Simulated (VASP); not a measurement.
**SrTiO3 (Tausonite): structure and properties in VASP**

How well does PBE reproduce what experiment finds for SrTiO3 (Tausonite)? The cell is relaxed first, and properties follow on it. The steps: full relaxation (PBE), second relaxation, density, ELF and potential (PBE), band structure (PBE), density of states (PBE), zone-centre phonons (PBE), volume scan with PBE, fit for PBE, elastic constants (PBE), response to an electric field (PBE), independent-particle dielectric function (PBE), core levels (PBE), band structure (PBE + SOC), bands along the symmetry lines (HSE06) and band structure (TB-mBJ). The start is a cell from a database of measured crystal structures.

Method: PBE; plane waves and PAW (Sr_sv, Ti_sv, O), in the first sound run; inputs show where later runs differ, in VASP 6.6.1.

**What experiment says.**

“Structural manipulation and tailoring of dielectric properties in SrTi1−xFexTaxO3 perovskites: Design of new lead free relaxors” (2016, pmc:4981879) reports for SrTiO3, cubic perovskite, by powder XRD refinement (solid-state synthesis, sintered at 1623 K): lattice constant a (a of cubic cell) 3.9052 ± 0.0001 Å.

For SrTiO3, cubic perovskite (sample A, polished rectangular parallelepiped), “Resonant Ultrasound Spectroscopy for Irregularly-Shaped Samples and its Application to Uranium Ditelluride” (2023, arxiv:2303.03473) gives, by resonant ultrasound spectroscopy: elastic constant C11 (C11) 322 ± 2 GPa; elastic constant C12 (C12) 104 ± 2 GPa; elastic constant C44 (C44) 125 ± 2 GPa.

Report form: the programs' logs are mostly left out.

## (1) The structure

Before any relaxation, the start is as follows. The structure is cubic, space group Pm-3m (No. 221). The conventional cell has a = 3.905 Å, b = 3.905 Å, c = 3.905 Å, α = 90.00°, β = 90.00°, γ = 90.00°. Nearest to Sr lie 12 O at 2.76 Å. Nearest to Ti lie 6 O at 1.95 Å. O has 2 Ti at 1.95 Å and 4 Sr at 2.76 Å nearest. Farther neighbours and most contacts between anions are not listed.

As a file:

```xyz
5
Lattice="3.9053 0.0000 0.0000 0.0000 3.9053 0.0000 0.0000 0.0000 3.9053" Properties=species:S:1:pos:R:3 pbc="T T T"
Sr    1.9526    1.9526    1.9526
Ti    0.0000    0.0000    0.0000
O     1.9526    0.0000    0.0000
O     0.0000    1.9526    0.0000
O     0.0000    0.0000    1.9526
```

## (2) Full relaxation (PBE)

The start need not lie at this functional's minimum. ISIF = 3 frees volume, shape and positions, and EDIFFG sets the threshold on forces and stress at which the search stops. PBE, the usual starting point, adds the gradient of the density.

File INCAR:

```
SYSTEM = SrTiO3
PREC = Accurate
ENCUT = 520
EDIFF = 1E-06
NELM = 100
ISMEAR = 0
SIGMA = 0.05
LREAL = .FALSE.
ALGO = Normal
GGA = PE
NBANDS = 26
LORBIT = 11
LWAVE = .FALSE.
LCHARG = .FALSE.
KPAR = 4
IBRION = 2
NSW = 60
ISIF = 3
EDIFFG = -0.01
```

File POSCAR:

```
SrTiO3
1.0
    3.9052800000      0.0000000000      0.0000000000
    0.0000000000      3.9052800000      0.0000000000
    0.0000000000      0.0000000000      3.9052800000
Sr Ti O
1 1 3
Direct
    0.5000000000      0.5000000000      0.5000000000
    0.0000000000      0.0000000000      0.0000000000
    0.5000000000      0.0000000000      0.0000000000
    0.0000000000      0.5000000000      0.0000000000
    0.0000000000      0.0000000000      0.5000000000
```

File KPOINTS:

```
Automatic mesh
0
Gamma
7 7 7
0 0 0
```

Potentials, in the order of the species: Sr_sv, Ti_sv and O (PBE family, release 64).

Command:

```sh
mpirun -np 4 vasp_std
```

The job ended after 12 s (4 MPI ranks of Intel Xeon 6975P-C (Granite Rapids), shared host; peak memory 0.74 GiB; 48 s of CPU time).

The gap is read on the k-mesh alone, so it is an upper bound where the band edges lie off the mesh. The run keeps the 48 symmetry operations of its start, so it cannot find a distortion of lower symmetry.

Step by step:

| step | energy less that of the first step (eV) | largest force (eV/Å) | pressure (GPa) | volume (Å³) |
| --- | --- | --- | --- | --- |
| 1 | 0.0000 | 0.0000 | 4.94 | 59.56 |
| 2 | -0.0041 | 0.0000 | -4.13 | 62.78 |
| 3 | -0.0248 | 0.0000 | 0.00 | 61.21 |

| conventional cell, symmetrised | before | after | change |
| --- | --- | --- | --- |
| a (Å) | 3.905 | 3.941 | +0.9 % |
| b (Å) | 3.905 | 3.941 | +0.9 % |
| c (Å) | 3.905 | 3.941 | +0.9 % |
| volume (Å³/atom) | 11.91 | 12.24 | +2.8 % |

Final coordinates:

```xyz
5
Lattice="3.9411 0.0000 0.0000 0.0000 3.9411 0.0000 0.0000 0.0000 3.9411" Properties=species:S:1:pos:R:3 pbc="T T T"
Sr    1.9705    1.9705    1.9705
Ti    0.0000    0.0000    0.0000
O     1.9705    0.0000    0.0000
O     0.0000    1.9705    0.0000
O     0.0000    0.0000    1.9705
```

Numbers from this step:

```yaml
electrons: 40
bands: 26
irreducible_k_points: 20
symmetry_operations: 48
free_energy_toten: -40.10 eV
fermi_energy: 4.216 eV
pressure: 2.42e-4 GPa
metallic: no
valence_top_at_k: 0.4286, 0.4286, 0.4286
conduction_bottom_at_k: 0, 0, 0
least_direct_gap_at_k: 0, 0, 0
scf_cycles_over_all_ionic_steps: 38
gap_on_the_k_mesh: 1.864 eV
least_direct_gap_on_the_k_mesh: 2.173 eV
```

It ends with forces that vanish by symmetry and a pressure of 0.00 GPa. The volume lies +2.8 % from that of the database's start.

## (3) Second relaxation

A relaxation keeps the plane waves of the cell it began with, so it is repeated from the new cell, on a basis made for it.

INCAR is that of step 2.

Edit POSCAR of step 2 so:

```diff
@@ -2,5 +2,5 @@
 1.0
-    3.9052800000      0.0000000000      0.0000000000
-    0.0000000000      3.9052800000      0.0000000000
-    0.0000000000      0.0000000000      3.9052800000
+    3.9410981966      0.0000000000      0.0000000000
+    0.0000000000      3.9410981966      0.0000000000
+    0.0000000000      0.0000000000      3.9410981966
 Sr Ti O
```

KPOINTS is that of step 2.

Command:

```sh
mpirun -np 4 vasp_std
```

Run time: 5.8 s. Hardware: 4 MPI ranks; peak memory 0.7 GiB; 21 s of CPU time.

Little changed from the start: no atom moved by 0.005 Å and no cell edge by 0.1 %.

This step gave:

- Fermi energy: 4.152 eV
- pressure: -0.04466 GPa
- SCF cycles over all ionic steps: 17

It ends with forces that vanish by symmetry and a pressure of -0.04 GPa. The volume moved by under 0.01 %: the run met its threshold at the first step.

## (4) Density, ELF and potential (PBE)

The relaxed cell gets a fresh self-consistent run, on a basis set for its own volume, to fix the density and to check the remaining stress.

Edit INCAR of step 3 so:

```diff
@@ -13,7 +13,5 @@
 LWAVE = .FALSE.
-LCHARG = .FALSE.
-KPAR = 4
-IBRION = 2
-NSW = 60
-ISIF = 3
-EDIFFG = -0.01
+LCHARG = .TRUE.
+ISIF = 2
+LELF = .TRUE.
+LVHAR = .TRUE.
```

POSCAR is that of step 3.

KPOINTS is that of step 3.

Command:

```sh
mpirun -np 4 vasp_std
```

Wall time 5.8 s (4 MPI ranks); peak memory 0.49 GiB.

Numbers from this step:

| Quantity | Value |
| --- | --- |
| SCF cycles | 16 |
| bands | 28 |
| Fermi energy | 4.228 eV |
| pressure | 0.03933 GPa |
| gap on the k-mesh | 1.863 eV |
| least direct gap on the k-mesh | 2.172 eV |

Valence electrons inside each PAW sphere by angular momentum. Sphere charges, by row:

| atom | s (e) | p (e) | d (e) | tot (e) |
| --- | --- | --- | --- | --- |
| Sr1 | 1.997 | 5.791 | 0.191 | 7.979 |
| Ti2 | 2.223 | 6.3 | 1.729 | 10.25 |
| O3 | 1.563 | 3.479 | 0 | 5.043 |
| O4 | 1.563 | 3.479 | 0 | 5.043 |
| O5 | 1.563 | 3.479 | 0 | 5.043 |

ELF in the ac plane at fractional y = 0.000, with atoms of Ti and O within 0.2 Å of it. It is the smooth field of the valence electrons, not physical close to the nuclei.

Values, 14 rows by 14 columns, each cell a mean:
```
0.93 0.83 0.43 0.21 0.54 0.81 0.71 0.59 0.74 0.78 0.40 0.23 0.57 0.87
0.67 0.52 0.24 0.14 0.45 0.79 0.82 0.80 0.82 0.72 0.32 0.14 0.33 0.57
0.27 0.21 0.11 0.09 0.26 0.58 0.72 0.75 0.70 0.48 0.18 0.08 0.14 0.23
0.42 0.39 0.28 0.15 0.11 0.25 0.41 0.47 0.38 0.19 0.10 0.18 0.32 0.40
0.78 0.77 0.66 0.39 0.13 0.08 0.11 0.14 0.10 0.08 0.19 0.48 0.72 0.78
0.66 0.77 0.80 0.63 0.28 0.06 0.03 0.03 0.03 0.10 0.38 0.70 0.82 0.74
0.40 0.67 0.81 0.70 0.37 0.08 0.02 0.02 0.03 0.14 0.47 0.75 0.80 0.59
0.60 0.75 0.81 0.65 0.31 0.06 0.03 0.02 0.03 0.11 0.41 0.72 0.82 0.71
0.80 0.82 0.74 0.48 0.17 0.06 0.06 0.08 0.06 0.08 0.25 0.58 0.79 0.81
0.56 0.52 0.40 0.20 0.10 0.17 0.31 0.37 0.28 0.13 0.11 0.26 0.45 0.54
0.23 0.19 0.12 0.08 0.20 0.48 0.65 0.70 0.63 0.39 0.15 0.09 0.14 0.21
0.51 0.39 0.18 0.12 0.40 0.74 0.81 0.81 0.80 0.66 0.28 0.11 0.24 0.43
0.90 0.78 0.39 0.19 0.52 0.82 0.75 0.67 0.77 0.77 0.39 0.21 0.52 0.83
0.98 0.90 0.51 0.23 0.56 0.80 0.60 0.40 0.66 0.78 0.42 0.27 0.67 0.93
```
Columns run along a (3.9 Å), rows up along c (3.9 Å). Atoms in or near the plane, at fractional coordinates: Ti at (0.00, 0.00), O at (0.50, 0.00), O at (0.00, 0.50).

Electrostatic potential energy in the ac plane at fractional y = 0.000, with atoms of Ti and O within 0.2 Å of it. With pseudopotentials it is smooth inside the atoms' cores, unlike the true potential.

Ten even steps from '_' (-60 eV) to '@' (4 eV), each cell a mean:
```
____--##%%++::..::##%%++..__
..::++%%@@%%**==**@@@@##==..
++**%%@@@@@@@@@@@@@@@@%%##++
%%%%@@@@@@@@@@@@@@@@@@@@@@%%
**##@@@@@@@@@@@@@@@@@@@@@@##
..--%%@@@@@@@@@@@@@@@@@@**::
::..**@@@@@@@@@@@@@@@@@@==..
..::##@@@@@@@@@@@@@@@@@@**::
==**@@@@@@@@@@@@@@@@@@@@%%++
%%%%@@@@@@@@@@@@@@@@@@@@@@%%
**##%%@@@@@@@@@@@@@@@@@@%%##
::--**%%@@@@##**%%@@@@%%++--
____--##%%**::..--##%%**::__
____::**%%==..::..**%%++..__
```
Columns run along a (3.9 Å; values clipped at the 3rd and 97th percentile), rows up along c (3.9 Å). Atoms in or near the plane, at fractional coordinates: Ti at (0.00, 0.00), O at (0.50, 0.00), O at (0.00, 0.50).

Valence density in the ac plane at fractional y = 0.000, with atoms of Ti and O within 0.2 Å of it. It is the smooth field of the valence electrons, not physical close to the nuclei.

Values in e/Å³, 14 rows by 14 columns, each cell a mean:
```
11  7  2  1  1  2  5  6  4  2  1  1  4  8
 5  3  1  0  1  1  2  3  2  1  0  1  2  4
 1  1  0  0  0  0  1  1  1  0  0  0  1  1
 1  1  0  0  0  0  0  0  0  0  0  0  0  1
 2  1  1  0  0  0  0  0  0  0  0  0  1  2
 5  4  1  0  0  0  0  0  0  0  0  1  2  4
 8  5  2  1  0  0  0  0  0  0  0  1  3  6
 6  4  2  0  0  0  0  0  0  0  0  1  2  5
 3  2  1  0  0  0  0  0  0  0  0  0  1  2
 1  1  0  0  0  0  0  0  0  0  0  0  1  1
 1  1  0  0  0  0  0  1  0  0  0  0  0  1
 3  2  1  0  0  1  2  2  1  1  0  0  1  2
 9  6  2  1  1  2  4  5  4  1  1  1  3  7
14  9  3  1  1  3  6  8  5  2  1  1  5 11
```
Columns run along a (3.9 Å), rows up along c (3.9 Å). Atoms in or near the plane, at fractional coordinates: Ti at (0.00, 0.00), O at (0.50, 0.00), O at (0.00, 0.50).

In this run the pressure is 0.04 GPa, small enough to go on.

## (5) Band structure (PBE)

Levels along the symmetry lines show where the bands peak and cross; KPOINTS_OPT computes them in the converged potential.

File INCAR:

```
SYSTEM = SrTiO3
PREC = Accurate
ENCUT = 520
EDIFF = 1E-06
NELM = 100
ISMEAR = 0
SIGMA = 0.05
LREAL = .FALSE.
ALGO = Normal
GGA = PE
NBANDS = 35
LORBIT = 11
LWAVE = .FALSE.
LCHARG = .FALSE.
KPAR = 4
```

POSCAR is that of step 4.

KPOINTS is that of step 4.

File KPOINTS_OPT:

```
Line mode
16
Line-mode
Reciprocal
  0.00000000   0.00000000   0.00000000 GAMMA
  0.00000000   0.50000000   0.00000000 X

  0.00000000   0.50000000   0.00000000 X
  0.50000000   0.50000000   0.00000000 M

  0.50000000   0.50000000   0.00000000 M
  0.00000000   0.00000000   0.00000000 GAMMA

  0.00000000   0.00000000   0.00000000 GAMMA
  0.50000000   0.50000000   0.50000000 R

  0.50000000   0.50000000   0.50000000 R
  0.00000000   0.50000000   0.00000000 X

  0.50000000   0.50000000   0.00000000 M
  0.50000000   0.50000000   0.50000000 R
```

Command:

```sh
mpirun -np 4 vasp_std
```

Run time: 16 s. Hardware: 4 MPI ranks; peak memory 0.84 GiB.

This step gave:

```
SCF cycles                        : 15
bands                             : 35
Fermi energy                      : 4.240 eV
pressure                          : 0.02690 GPa
least gap on mesh and path        : 1.802 eV
least direct gap on mesh and path : 2.173 eV
valence top at k                  : 0.5, 0.5, 0.5
```

The electronic bands at the labelled points (eV, zero at the valence-band top; v1 is the highest filled band, c1 the lowest empty one):

| point | v4 | v3 | v2 | v1 | c1 | c2 | c3 | c4 |
| --- | --- | --- | --- | --- | --- | --- | --- | --- |
| Γ | -1.12 | -0.37 | -0.37 | -0.37 | 1.80 | 1.80 | 1.80 | 4.12 |
| 0.47 of the way | -1.54 | -1.50 | -0.59 | -0.59 | 1.87 | 2.72 | 2.72 | 4.12 |
| X | -2.28 | -1.90 | -0.73 | -0.73 | 1.96 | 3.64 | 3.64 | 4.13 |
| 0.47 of the way | -1.87 | -1.40 | -1.27 | -0.70 | 2.79 | 3.64 | 3.74 | 4.80 |
| M | -1.74 | -1.54 | -1.54 | -0.09 | 3.64 | 3.64 | 4.08 | 5.05 |
| 0.47 of the way | -1.71 | -1.37 | -1.14 | -0.67 | 2.87 | 3.00 | 3.27 | 4.76 |
| Γ | -1.12 | -0.37 | -0.37 | -0.37 | 1.80 | 1.80 | 1.80 | 4.12 |
| 0.47 of the way | -2.57 | -0.93 | -0.93 | -0.65 | 3.10 | 3.17 | 3.17 | 6.02 |
| R | -3.66 | 0.00 | 0.00 | 0.00 | 4.29 | 4.29 | 4.29 | 6.83 |
| 0.47 of the way | -2.82 | -0.85 | -0.71 | -0.43 | 3.45 | 3.86 | 3.89 | 6.36 |
| X | -2.28 | -1.90 | -0.73 | -0.73 | 1.96 | 3.64 | 3.64 | 4.13 |
| jump to M | -1.74 | -1.54 | -1.54 | -0.09 | 3.64 | 3.64 | 4.08 | 5.05 |
| 0.53 of the way | -3.24 | -0.58 | -0.58 | -0.04 | 3.94 | 3.94 | 4.19 | 6.62 |
| R | -3.66 | 0.00 | 0.00 | 0.00 | 4.29 | 4.29 | 4.29 | 6.83 |

Of the projections kept (Sr, Ti, O), the largest for each band there; the rest of the weight can lie on other orbitals:

| point | v4 | v3 | v2 | v1 | c1 | c2 | c3 | c4 |
| --- | --- | --- | --- | --- | --- | --- | --- | --- |
| Γ | O 1.00 | O 0.96 | O 0.96 | O 0.96 | Ti 0.98 | Ti 0.98 | Ti 0.98 | Ti 0.95 |
| X | O 0.74 | O 0.92 | O 0.94 | O 0.94 | Ti 1.00 | Ti 0.80 | Ti 0.80 | Ti 0.95 |
| M | O 0.85 | O 0.94 | O 0.94 | O 0.98 | Ti 0.82 | Ti 0.82 | Ti 0.88 | Ti 0.88 |
| Γ | O 1.00 | O 0.96 | O 0.96 | O 0.96 | Ti 0.98 | Ti 0.98 | Ti 0.98 | Ti 0.95 |
| R | O 0.69 | O 1.00 | O 1.00 | O 1.00 | Ti 0.85 | Ti 0.85 | Ti 0.85 | Sr 0.85 |
| X | O 0.74 | O 0.92 | O 0.94 | O 0.94 | Ti 1.00 | Ti 0.80 | Ti 0.80 | Ti 0.95 |

The path lowers the gap by 0.06 eV against the mesh alone, so a band edge lies off the mesh.

The path shows an indirect gap of 1.80 eV (valence top at R, conduction bottom at Γ). The least direct gap is 2.17 eV.

## (6) Density of states (PBE)

Here the states are counted by energy and projected on the atoms. The mesh is finer than in the run before.

Edit INCAR of step 5 so:

```diff
@@ -5,3 +5,3 @@
 NELM = 100
-ISMEAR = 0
+ISMEAR = -5
 SIGMA = 0.05
@@ -15 +15,2 @@
 KPAR = 4
+NEDOS = 2001
```

POSCAR is that of step 5.

File KPOINTS:

```
Automatic mesh
0
Gamma
10 10 10
0 0 0
```

Command:

```sh
mpirun -np 4 vasp_std
```

Wall time 15 s (4 MPI ranks); peak memory 0.94 GiB.

This step gave:

```
irreducible k-points           : 56
Fermi energy                   : 3.973 eV
pressure                       : 0.02510 GPa
gap on the k-mesh              : 1.802 eV
least direct gap on the k-mesh : 2.173 eV
```

The density of states has structure finer than the step of the table below, so its rows give means over 1 eV, whole bins alone (the curve runs from -12.0 to 5.96 eV). Peaks (eV: height): total -2.8: 18.2, -1.0: 12.8, -0.8: 7.91, 3.6: 8.26; O p -4.2: 3.22, -2.8: 9.97, -1.0: 8.52, -0.8: 5.46; Ti d -3.9: 1.35, 3.6: 6.22; Ti p -2.8: 1.10; Sr d -2.8: 0.276, -1.0: 0.204, 3.6: 0.0536.

States under -12.0 eV and over 6.0 eV are left out. Density of states against energy, zero at the valence-band top; means over each step; values in states/eV/cell:

| energy (eV) | total | O p | Ti d | Ti p | Sr d |
| --- | --- | --- | --- | --- | --- |
| -6 | 0 | 0 | 0 | 0 | 0 |
| -5 | 0.00518 | 0.00275 | 1.2e-4 | 2.1e-5 | 6.3e-6 |
| -4 | 4.00 | 1.99 | 0.705 | 0.0530 | 0.0213 |
| -3 | 5.74 | 2.99 | 0.611 | 0.203 | 0.0740 |
| -2 | 2.43 | 1.41 | 0.158 | 0.0454 | 0.0300 |
| -1 | 5.35 | 3.58 | 0.152 | 0.0525 | 0.0592 |
| 0 | 1.02 | 0.749 | 0.00315 | 0.00125 | 0.00833 |
| 1 | 0 | 0 | 0 | 0 | 0 |
| 2 | 0.644 | 0.0360 | 0.503 | 4.1e-5 | 0.00597 |
| 3 | 2.48 | 0.294 | 1.86 | 0.00122 | 0.0182 |
| 4 | 3.16 | 0.385 | 2.44 | 0.00300 | 0.0260 |
| 5 | 1.22 | 0.0957 | 0.970 | 0.0131 | 0.00489 |

The gap on this mesh is 1.80 eV. In the top eV of the valence band the largest shares in the PAW spheres are O p 70 %. The rest lies in smaller channels or between the spheres.

## (7) Zone-centre phonons (PBE)

Zone-centre modes test whether the atoms sit at a minimum within this cell. IBRION = 8 takes the force constants from linear response, which needs tightly converged orbitals.

File INCAR:

```
SYSTEM = SrTiO3
PREC = Accurate
ENCUT = 520
EDIFF = 1E-08
NELM = 100
ISMEAR = 0
SIGMA = 0.05
LREAL = .FALSE.
ALGO = Normal
GGA = PE
NBANDS = 26
LORBIT = 11
LWAVE = .FALSE.
LCHARG = .FALSE.
KPAR = 4
IBRION = 8
LEPSILON = .TRUE.
ISIF = 2
```

POSCAR is that of step 6.

File KPOINTS:

```
Automatic mesh
0
Gamma
7 7 7
0 0 0
```

Command:

```sh
mpirun -np 4 vasp_std
```

Wall time 4.4 min (4 MPI ranks); peak memory 2 GiB.

Energies printed during the response cycles are not total energies of the cell. The dielectric response converges more slowly with the mesh than energies do, so tensor and charges may still move on a finer one. With imaginary modes the cell is no minimum, so the ionic parts of its dielectric, piezoelectric and elastic tensors have no meaning.

Numbers from this step:

```yaml
bands: 26
irreducible_k_points: 20
pressure_of_the_cell: 0.007494 GPa
largest_force_of_the_cell: 0 eV/Å
fermi_energy: 4.149 eV
valence_top_at_k: 0.4286, 0.4286, 0.4286
gap_on_the_k_mesh: 1.864 eV
```

Electronic dielectric tensor with local fields:

```
6.35 0.00 0.00
0.00 6.35 0.00
0.00 0.00 6.35
```

Ionic part of the static dielectric tensor:

```
2.26 0.00 0.00
0.00 2.26 0.00
0.00 0.00 2.26
```

Born effective charge (e), principal values of the symmetric part by kind of site:

| atom | atoms with these values | low | middle | high | mean |
| --- | --- | --- | --- | --- | --- |
| Sr1 | 1 | 2.55 | 2.55 | 2.55 | 2.55 |
| Ti2 | 1 | 7.39 | 7.39 | 7.39 | 7.39 |
| O3 | 3 | -5.88 | -2.03 | -2.03 | -3.31 |

In full for Ti2:

```
7.39 0.00 0.00
0.00 7.39 0.00
0.00 0.00 7.39
```

Lines of the infrared spectrum (strongest = 100):

| position (cm⁻¹) | lines merged | squared mode dipole, relative |
| --- | --- | --- |
| 146 | 3 | 2.4 |
| 232 | 3 | 0.0 |
| 509 | 3 | 100 |

Transverse limit, no LO-TO splitting. Modes at Γ, with each element's share of the kinetic energy (negative means imaginary):

| mode | frequency (cm⁻¹) | symmetry | IR | Sr % | Ti % | O % |
| --- | --- | --- | --- | --- | --- | --- |
| 1 | -130.7 | T1u | 3.4 | 3 | 32 | 65 |
| 2 | -130.7 | T1u | 3.4 | 3 | 32 | 65 |
| 3 | -130.7 | T1u | 3.4 | 3 | 32 | 65 |
| 4 | -1.2 | acoustic | 4.3e-5 | 47 | 27 | 26 |
| 5 | -1.2 | acoustic | 4.3e-5 | 47 | 27 | 26 |
| 6 | -1.2 | acoustic | 4.3e-5 | 47 | 27 | 26 |
| 7 | 145.7 | T1u | 0.012 | 50 | 41 | 9 |
| 8 | 145.7 | T1u | 0.012 | 50 | 41 | 9 |
| 9 | 145.7 | T1u | 0.012 | 50 | 41 | 9 |
| 10 | 231.9 | T2u | 0 | 0 | 0 | 100 |
| 11 | 231.9 | T2u | 0 | 0 | 0 | 100 |
| 12 | 231.9 | T2u | 0 | 0 | 0 | 100 |
| 13 | 509.2 | T1u | 0.50 | 0 | 0 | 99 |
| 14 | 509.2 | T1u | 0.50 | 0 | 0 | 99 |
| 15 | 509.2 | T1u | 0.50 | 0 | 0 | 99 |

Displacements in mode 1 (-130.7 cm⁻¹), the largest set to 1:
```
Sr1 -0.01 -0.04 -0.15
Ti2 -0.03 -0.16 -0.66
O3   0.05  0.21  0.90
O4   0.05  0.24  0.90
O5   0.05  0.21  1.00
```

Displacements in mode 9 (145.7 cm⁻¹), the largest set to 1:
```
Sr1  0.16 -0.19 -0.82
Ti2 -0.20  0.23  1.00
O3  -0.07  0.13  0.54
O4  -0.11  0.08  0.54
O5  -0.11  0.13  0.33
```

The Born charges sum to zero; the printed set may have that rule imposed, so this is no test. By the characters of their eigenvectors the optical modes sort into (cm⁻¹) infrared active: T1u 131i, T1u 146, T1u 509; silent: T2u 232.

## (8) Volume scan with PBE, volume scale 0.94

An equation of state needs energies on both sides of the minimum, all on one mesh and cutoff.

Edit INCAR of step 7 so:

```diff
@@ -3,3 +3,3 @@
 ENCUT = 520
-EDIFF = 1E-08
+EDIFF = 1E-06
 NELM = 100
@@ -15,4 +15,2 @@
 KPAR = 4
-IBRION = 8
-LEPSILON = .TRUE.
 ISIF = 2
```

Edit POSCAR of step 7 so:

```diff
@@ -2,5 +2,5 @@
 1.0
-    3.9410981966      0.0000000000      0.0000000000
-    0.0000000000      3.9410981966      0.0000000000
-    0.0000000000      0.0000000000      3.9410981966
+    3.8606450465      0.0000000000      0.0000000000
+    0.0000000000      3.8606450465      0.0000000000
+    0.0000000000      0.0000000000      3.8606450465
 Sr Ti O
```

KPOINTS is that of step 7.

Command:

```sh
mpirun -np 4 vasp_std
```

Elapsed: 5.4 s, on 4 MPI ranks; peak memory 0.7 GiB; 20 s of CPU time.

The scan keeps the cell's shape and the fractional positions fixed.

Numbers from this step:

| Quantity | Value |
| --- | --- |
| SCF cycles | 16 |
| free energy (TOTEN) | -39.97 eV |
| Fermi energy | 4.604 eV |
| pressure | 12.03 GPa |
| gap on the k-mesh | 1.984 eV |
| least direct gap on the k-mesh | 2.250 eV |

The pressure here is 12.03 GPa.

## (9) Volume scan with PBE, volume scale 0.96

INCAR is that of step 8.

Edit POSCAR of step 8 so:

```diff
@@ -2,5 +2,5 @@
 1.0
-    3.8606450465      0.0000000000      0.0000000000
-    0.0000000000      3.8606450465      0.0000000000
-    0.0000000000      0.0000000000      3.8606450465
+    3.8878335834      0.0000000000      0.0000000000
+    0.0000000000      3.8878335834      0.0000000000
+    0.0000000000      0.0000000000      3.8878335834
 Sr Ti O
```

KPOINTS is that of step 8.

Command:

```sh
mpirun -np 4 vasp_std
```

Wall time 6.8 s (4 MPI ranks); peak memory 0.7 GiB.

Numbers from this step:

```
SCF cycles                     : 17
free energy (TOTEN)            : -40.04 eV
Fermi energy                   : 4.529 eV
pressure                       : 7.577 GPa
gap on the k-mesh              : 1.945 eV
least direct gap on the k-mesh : 2.226 eV
```

The pressure falls from 12.03 to 7.58 GPa.

The run ends at a pressure of 7.58 GPa.

(Part 1 of 3 ends here.)

[Lines on the potential files, build, host, timing and source positions are cut from VASP's logs without a mark.]

[Logs are printed without paths, hosts, clocks, repeated set-up lines and the standing remarks that a program may print on its own settings, such as how far it seeks lower states.]

[Hosts, paths, dates, database ids (printed as entryN), source tags and the programs' standing remarks are cut or masked in the printed files.]

[A measured line is paired with the nearest computed mode of its activity, which favours agreement.]

[In band tables of VASP the shares of atoms and orbitals are scaled to a sum of 1 inside the atoms' spheres.]
